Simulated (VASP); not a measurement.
# LuVO4 (I4_1/amd) in VASP: single point with r2SCAN

Aim: the single point of LuVO4 with r2SCAN.

Everything below comes from runs of VASP 6.6.1. Logs are shortened: lines on timing, memory, paths and dates and some standing lists are left out, and cuts for length are marked.

### 1 The cell of the first run

The structure is tetragonal, space group I4_1/amd (No. 141). The conventional cell has a = 6.981 Å, b = 6.981 Å, c = 6.201 Å, α = 90.00°, β = 90.00°, γ = 90.00°. Lu (site symmetry -4m2) has 8 O at 2.24 to 2.43 Å and 2 V at 3.10 Å within 3.2 Å. V (site symmetry -4m2) has 4 O at 1.68 Å within 2.2 Å. Within 2.3 Å of O (site symmetry m) lie 1 V at 1.68 Å and 1 Lu at 2.24 Å.

### 2 Single point, r2SCAN

POSCAR

```
LuVO4
1.0
   -3.4902753300      3.4902753300      3.1007394400
    3.4902753300     -3.4902753300      3.1007394400
    3.4902753300      3.4902753300     -3.1007394400
Lu V O
2 2 8
Direct
    0.8750000000      0.1250000000      0.7500000000
    0.1250000000      0.8750000000      0.2500000000
    0.6250000000      0.3750000000      0.2500000000
    0.3750000000      0.6250000000      0.7500000000
    0.6418000000      0.2050000000      0.4368000000
    0.2050000000      0.2682000000      0.5632000000
    0.2682000000      0.2050000000      0.0632000000
    0.2050000000      0.6418000000      0.9368000000
    0.3582000000      0.7950000000      0.5632000000
    0.7950000000      0.3582000000      0.0632000000
    0.7318000000      0.7950000000      0.9368000000
    0.7950000000      0.7318000000      0.4368000000
```

INCAR.step1

```
SYSTEM = LuVO4
PREC     = Accurate       ! precision mode
ENCUT    = 520            ! plane-wave cutoff, eV
ISMEAR   = -1             ! smearing method
SIGMA    = 0.1            ! smearing width, eV
LREAL    = .FALSE.        ! projectors in reciprocal space
LASPH    = .TRUE.         ! aspherical terms in the spheres
NELM     = 100            ! most SCF steps
NBANDS   = 74             ! bands
GGA      = PE             ! functional
ALGO     = Normal         ! electronic algorithm
EDIFF    = 1E-4           ! SCF threshold, eV
LWAVE    = .TRUE.         ! write WAVECAR
LCHARG   = .FALSE.        ! write CHGCAR
```

INCAR.step2

```
SYSTEM = LuVO4
PREC     = Accurate       ! precision mode
ENCUT    = 520            ! plane-wave cutoff, eV
EDIFF    = 1E-6           ! SCF threshold, eV
ISMEAR   = -1             ! smearing method
SIGMA    = 0.1            ! smearing width, eV
LREAL    = .FALSE.        ! projectors in reciprocal space
LASPH    = .TRUE.         ! aspherical terms in the spheres
NELM     = 100            ! most SCF steps
ALGO     = Normal         ! electronic algorithm
ISIF     = 2              ! what is computed and relaxed
LWAVE    = .FALSE.        ! write WAVECAR
LCHARG   = .FALSE.        ! write CHGCAR
METAGGA  = R2SCAN         ! meta-GGA
LMIXTAU  = .TRUE.       
NBANDS   = 74             ! bands
ISTART   = 1
```

KPOINTS

```
regular mesh
0
G
  6 6 6
  0 0 0
```

Potentials or basis: VASP PAW PBE potentials, release 64 (Lu, V_sv, O).

Started as:

```bash
$ cat potpaw_PBE.64/Lu/POTCAR potpaw_PBE.64/V_sv/POTCAR potpaw_PBE.64/O/POTCAR > POTCAR
$ cp INCAR.step1 INCAR
$ mpirun -np 1 vasp_std > vasp.out
$ cp INCAR.step2 INCAR
$ mpirun -np 1 vasp_std > vasp.out
```

OUTCAR:

```text
SYSTEM = LuVO4
   PREC = Accurate
   ENCUT = 520
   EDIFF = 1E-6
   ISMEAR = -1
   LREAL = .FALSE.
   LASPH = .TRUE.
   NELM = 100
   ISIF = 2
   METAGGA = R2SCAN
   ISTART = 1

 ion  position               nearest neighbor table
   1  0.875  0.125  0.750-   5 2.24  10 2.24   7 2.24  12 2.24  11 2.43   6 2.43   8 2.43   9 2.43
                             4 3.10   4 3.10
   2  0.125  0.875  0.250-   8 2.24   9 2.24   6 2.24  11 2.24   7 2.43  12 2.43   5 2.43  10 2.43
                             3 3.10   3 3.10
   3  0.625  0.375  0.250-   7 1.68  12 1.68  10 1.68   5 1.68   2 3.10   2 3.10
   4  0.375  0.625  0.750-   6 1.68  11 1.68   9 1.68   8 1.68   1 3.10   1 3.10
   5  0.642  0.205  0.437-   3 1.68   1 2.24   2 2.43
   6  0.205  0.268  0.563-   4 1.68   2 2.24   1 2.43
   7  0.268  0.205  0.063-   3 1.68   1 2.24   2 2.43
   8  0.205  0.642  0.937-   4 1.68   2 2.24   1 2.43
   9  0.358  0.795  0.563-   4 1.68   2 2.24   1 2.43
  10  0.795  0.358  0.063-   3 1.68   1 2.24   2 2.43
  11  0.732  0.795  0.937-   4 1.68   2 2.24   1 2.43
  12  0.795  0.732  0.437-   3 1.68   1 2.24   2 2.43

  LATTYP: Found a body centered tetragonal cell.
 ALAT       =     6.9805506600
 C/A-ratio  =     0.8883939365

  Lattice vectors:

 A1 = (  -3.4902753300,   3.4902753300,   3.1007394400)
 A2 = (   3.4902753300,  -3.4902753300,   3.1007394400)
 A3 = (   3.4902753300,   3.4902753300,  -3.1007394400)

Analysis of symmetry for initial positions (statically):
=====================================================================
 Subroutine PRICEL returns:
 Original cell was already a primitive cell.

 Routine SETGRP: Setting up the symmetry group for a
 body centered tetragonal supercell.

 Subroutine GETGRP returns: Found 16 space group operations
 (whereof  4 operations were pure point group operations)
 out of a pool of 16 trial point group operations.

The static configuration has the point symmetry C_2h.
 The point group associated with its full space group is D_4h.

Analysis of symmetry for dynamics (positions and initial velocities):
=====================================================================
 Subroutine PRICEL returns:
 Original cell was already a primitive cell.

 Routine SETGRP: Setting up the symmetry group for a
 body centered tetragonal supercell.

 Subroutine GETGRP returns: Found 16 space group operations
 (whereof  4 operations were pure point group operations)
 out of a pool of 16 trial point group operations.

The dynamic configuration has the point symmetry C_2h.
 The point group associated with its full space group is D_4h.

 Subroutine INISYM returns: Found 16 space group operations
 (whereof  4 operations are pure point group operations),
 and found     1 'primitive' translations

----------------------------------------------------------------------------------------

                                     Primitive cell

  volume of cell :     151.0931

  direct lattice vectors                    reciprocal lattice vectors
    -3.490275330  3.490275330  3.100739440     0.000000000  0.143255174  0.161251859
     3.490275330 -3.490275330  3.100739440     0.143255174  0.000000000  0.161251859
     3.490275330  3.490275330 -3.100739440     0.143255174  0.143255174  0.000000000

  length of vectors
     5.829119044  5.829119044  5.829119044     0.215694708  0.215694708  0.202593410

  position of ions in fractional coordinates (direct lattice)
     0.875000000  0.125000000  0.750000000
     0.125000000  0.875000000  0.250000000
     0.625000000  0.375000000  0.250000000
     0.375000000  0.625000000  0.750000000
     0.641800000  0.205000000  0.436800000
     0.205000000  0.268200000  0.563200000
     0.268200000  0.205000000  0.063200000
     0.205000000  0.641800000  0.936800000
     0.358200000  0.795000000  0.563200000
     0.795000000  0.358200000  0.063200000
     0.731800000  0.795000000  0.936800000
     0.795000000  0.731800000  0.436800000

  ion indices of the primitive-cell ions
   primitive index   ion index
                 1           1
                 2           2
                 3           3
                 4           4
                 5           5
                 6           6
                 7           7
                 8           8
                 9           9
                10          10
                11          11
                12          12

----------------------------------------------------------------------------------------

 KPOINTS: regular mesh

Automatic generation of k-mesh.
 Grid dimensions read from file:
 generate k-points for:    6    6    6

 Generating k-lattice:

  Cartesian coordinates                     Fractional coordinates (reciprocal lattice)
     0.000000000  0.023875862  0.026875310     0.166666667 -0.000000000  0.000000000
     0.023875862  0.000000000  0.026875310    -0.000000000  0.166666667  0.000000000
     0.023875862  0.023875862  0.000000000     0.000000000  0.000000000  0.166666667

  Length of vectors
     0.035949118  0.035949118  0.033765568

  Shift w.r.t. Gamma in fractional coordinates (k-lattice)
     0.000000000  0.000000000  0.000000000

 Subroutine IBZKPT returns following result:
 ===========================================

 Found     30 irreducible k-points:

 Following reciprocal coordinates:
            Coordinates               Weight
  0.000000  0.000000  0.000000      1.000000
  0.166667  0.000000 -0.000000      8.000000
  0.333333  0.000000  0.000000      8.000000
  0.500000  0.000000  0.000000      4.000000
  0.166667  0.166667 -0.000000      8.000000
  0.333333  0.166667  0.000000     16.000000
[... 16 lines left out ...]
 -0.333333 -0.333333  0.166667      8.000000
 -0.166667 -0.333333  0.166667      8.000000
 [... further k-points ...]
   k-points           NKPTS =     30   k-points in BZ     NKDIM =     30   number of bands    NBANDS=     74
   number of dos      NEDOS =    301   number of ions     NIONS =     12
   total plane-waves  NPLWV = 110592
   dimension x,y,z NGX =    48 NGY =   48 NGZ =   48
   dimension x,y,z NGXF=    96 NGYF=   96 NGZF=   96
   ions per type =               2   2   8
   NGX,Y,Z   is equivalent  to a cutoff of  13.69, 13.69, 13.69 a.u.
   NGXF,Y,Z  is equivalent  to a cutoff of  27.38, 27.38, 27.38 a.u.
 SYSTEM =  LuVO4
   PREC   = accura    normal or accurate (medium, high low for compatibility)
   ISTART =      1    job   : 0-new  1-cont  2-samecut
   ICHARG =      0    charge: 1-file 2-atom 10-const
   ISPIN  =      1    spin polarized calculation?
   LNONCOLLINEAR =      F non collinear calculations
   LSORBIT =      F    spin-orbit coupling
   LASPH  =      T    aspherical Exc in radial PAW
   ENCUT  =  520.0 eV  38.22 Ry    6.18 a.u.  10.84 10.84 10.84*2*pi/ulx,y,z
   NELM   =    100;   NELMIN=  2; NELMDL=  0     # of ELM steps
   EDIFF  = 0.1E-05   stopping-criterion for ELM
   LREAL  =      F    real-space projection
   EDIFFG = 0.1E-04   stopping-criterion for IOM
   NSW    =      0    number of steps for IOM
   IBRION =     -1    ionic relax: 0-MD 1-quasi-New 2-CG
   NFREE  =      0    steps in history (QN), initial steepest desc. (CG)
   ISIF   =      2    stress and relaxation
   ISYM   =      2    0-nonsym 1-usesym 2-fastsym
   POTIM  = 0.5000    time-step for ionic-motion
   TEBEG  =    0.0;   TEEND  =   0.0 temperature during run
   PSTRESS=    0.0 pullay stress
   NELECT =     124.0000    total number of electrons
   NUPDOWN=      -1.0000    fix difference up-down
   EMIN   =  10.00;   EMAX   =-10.00  energy-range for DOS
   EFERMI =   0.00;   METHOD = LEGACY
   ISMEAR =    -1;   SIGMA  =   0.10  broadening in eV -4-tet -1-fermi 0-gaus
   EFERMI_NEDOS =   21; number of points for ismear=-14 and -15
   IALGO  =     38    algorithm
   IMIX   =      4    mixing-type and parameters
     AMIX     =   0.40;   BMIX     =  1.00
     AMIX_MAG =   1.60;   BMIX_MAG =  1.00
  volume/ion in A,a.u.               =      12.59        84.97
  Fermi-wavevector in a.u.,A,eV,Ry     =   1.532735  2.896450 31.963864  2.349278
  Thomas-Fermi vector in A             =   2.639900
   LORBIT       =      0    0 simple, 1 ext, 2 COOP (PROOUT), +10 PAW based schemes
   METAGGA = R2SCAN    functional components
   LHFCALC =     F    Hartree Fock is set to
   AEXX    =    0.0000 exact exchange contribution
   IVDW    =     0    specifies the selected vdW correction
   LEPSILON=     F    determine dielectric tensor
   LRPA    =     F    only Hartree local field effects (RPA)
 non-spin polarized calculation
  energy-cutoff  :      520.00
  volume of cell :      151.09
 maximum number of plane-waves:      4098
 NGX is ok and might be reduce to    48
   NGX = 21   NGY = 21   NGZ = 21

 number of electron     124.0000009 magnetization

 Free energy of the ion-electron system (eV)
  ---------------------------------------------------
  ext. energy  EPLUGINS =         0.00000000
  ---------------------------------------------------
  free energy    TOTEN  =      -190.99036260 eV

  energy without entropy =     -190.99036259  energy(sigma->0) =     -190.99036259

 E-fermi :   2.7476     XC(G=0): -11.5416

 val. band max:        0.8519558596   @ k =   0.0000   0.0000   0.0000
 cond. band min:       4.3720350457   @ k =   0.0000   0.0000   0.0000
 fundamental gap:      3.5200791862
 Fermi energy:         2.7476370037

 k-point     1 :       0.0000    0.0000    0.0000
  band No.  band energies     occupation
      1     -65.0586      2.00000
      2     -65.0579      2.00000
      3     -53.7371      2.00000
      4     -53.7306      2.00000
      5     -38.1003      2.00000
      6     -38.0997      2.00000
[... 66 lines left out ...]
     73       7.8219      0.00000
     74       9.3861      0.00000
[... 1769 lines left out ...]
     73       9.3510      0.00000
     74       9.3717      0.00000

 [... further k-points ...]

------------------------ aborting loop because EDIFF is reached ----------------------------------------

  FORCE on cell =-STRESS in cart. coord.  units (eV):
  Direction    XX          YY          ZZ          XY          YZ          ZX
  --------------------------------------------------------------------------------------
  -------------------------------------------------------------------------------------
  Total        6.0096927      6.0096927      7.4175638      0.0000000      0.0000000      0.0000000
  in kB       63.7262267     63.7262267     78.6551630      0.0000000      0.0000000      0.0000000
  external PRESSURE =      68.7025388 kB  Pullay stress =       0.0000000 kB

 VOLUME and BASIS-vectors are now :
 -----------------------------------------------------------------------------
  energy-cutoff  :      520.00
  volume of cell :      151.09
      direct lattice vectors                 reciprocal lattice vectors
    -3.490275330  3.490275330  3.100739440     0.000000000  0.143255174  0.161251859
     3.490275330 -3.490275330  3.100739440     0.143255174  0.000000000  0.161251859
     3.490275330  3.490275330 -3.100739440     0.143255174  0.143255174  0.000000000

 POSITION                                       TOTAL-FORCE (eV/Angst)
 -----------------------------------------------------------------------------------
      0.00000      5.23541      0.77518         0.000000      0.000000      0.000000
      3.49028     -1.74514      2.32555         0.000000      0.000000      0.000000
     -0.00000      1.74514      2.32555         0.000000      0.000000      0.000000
      3.49028      1.74514      0.77518         0.000000      0.000000      0.000000
     -0.00000      3.04910      1.27130         0.000000      1.066894     -1.054272
      2.18631      1.74514     -0.27907        -1.066894      0.000000     -1.054272
     -0.00000      0.44117      1.27130         0.000000     -1.066894     -1.054272
      4.79424      1.74514     -0.27907         1.066894     -0.000000     -1.054272
      3.49028      0.44117      1.82944         0.000000     -1.066894      1.054272
     -1.30397      1.74514      3.37981        -1.066894      0.000000      1.054272
      3.49028      3.04910      1.82944         0.000000      1.066894      1.054272
      1.30397      1.74514      3.37981         1.066894     -0.000000      1.054272
 -----------------------------------------------------------------------------------
    total drift:                                0.000000     -0.000000      0.000000

  FREE ENERGIE OF THE ION-ELECTRON SYSTEM (eV)
  ---------------------------------------------------
  free  energy   TOTEN  =      -190.9903625999 eV

  energy  without entropy=     -190.9903625854  energy(sigma->0) =     -190.99036259
```

Run time: 44 min. Hardware: 1 thread of Intel Xeon 8259CL, shared host; peak memory 0.55 GiB.

Results:

```yaml
Free_energy: -190.9904 eV
Pressure: 6.9 GPa
Largest_force: 1.500 eV/Å
Band_gap_on_the_k_mesh: 3.52 eV
```

Forces in eV/Å, atoms in the order of the input:
```
Lu   0.000  0.000  0.000
Lu   0.000  0.000  0.000
V    0.000  0.000  0.000
V    0.000  0.000  0.000
O    0.000  1.067 -1.054
O   -1.067  0.000 -1.054
O    0.000 -1.067 -1.054
O    1.067  0.000 -1.054
O    0.000 -1.067  1.054
O   -1.067  0.000  1.054
O    0.000  1.067  1.054
O    1.067  0.000  1.054
```

Stress tensor (GPa, compression positive):
```
6.37 0.00 0.00
0.00 6.37 0.00
0.00 0.00 7.87
```

Caveat: the cell stands under pressure; the PAW data sets were made with another functional, which shifts forces and pressure a little; spin-orbit coupling is left out, which moves the levels of the heavy elements.
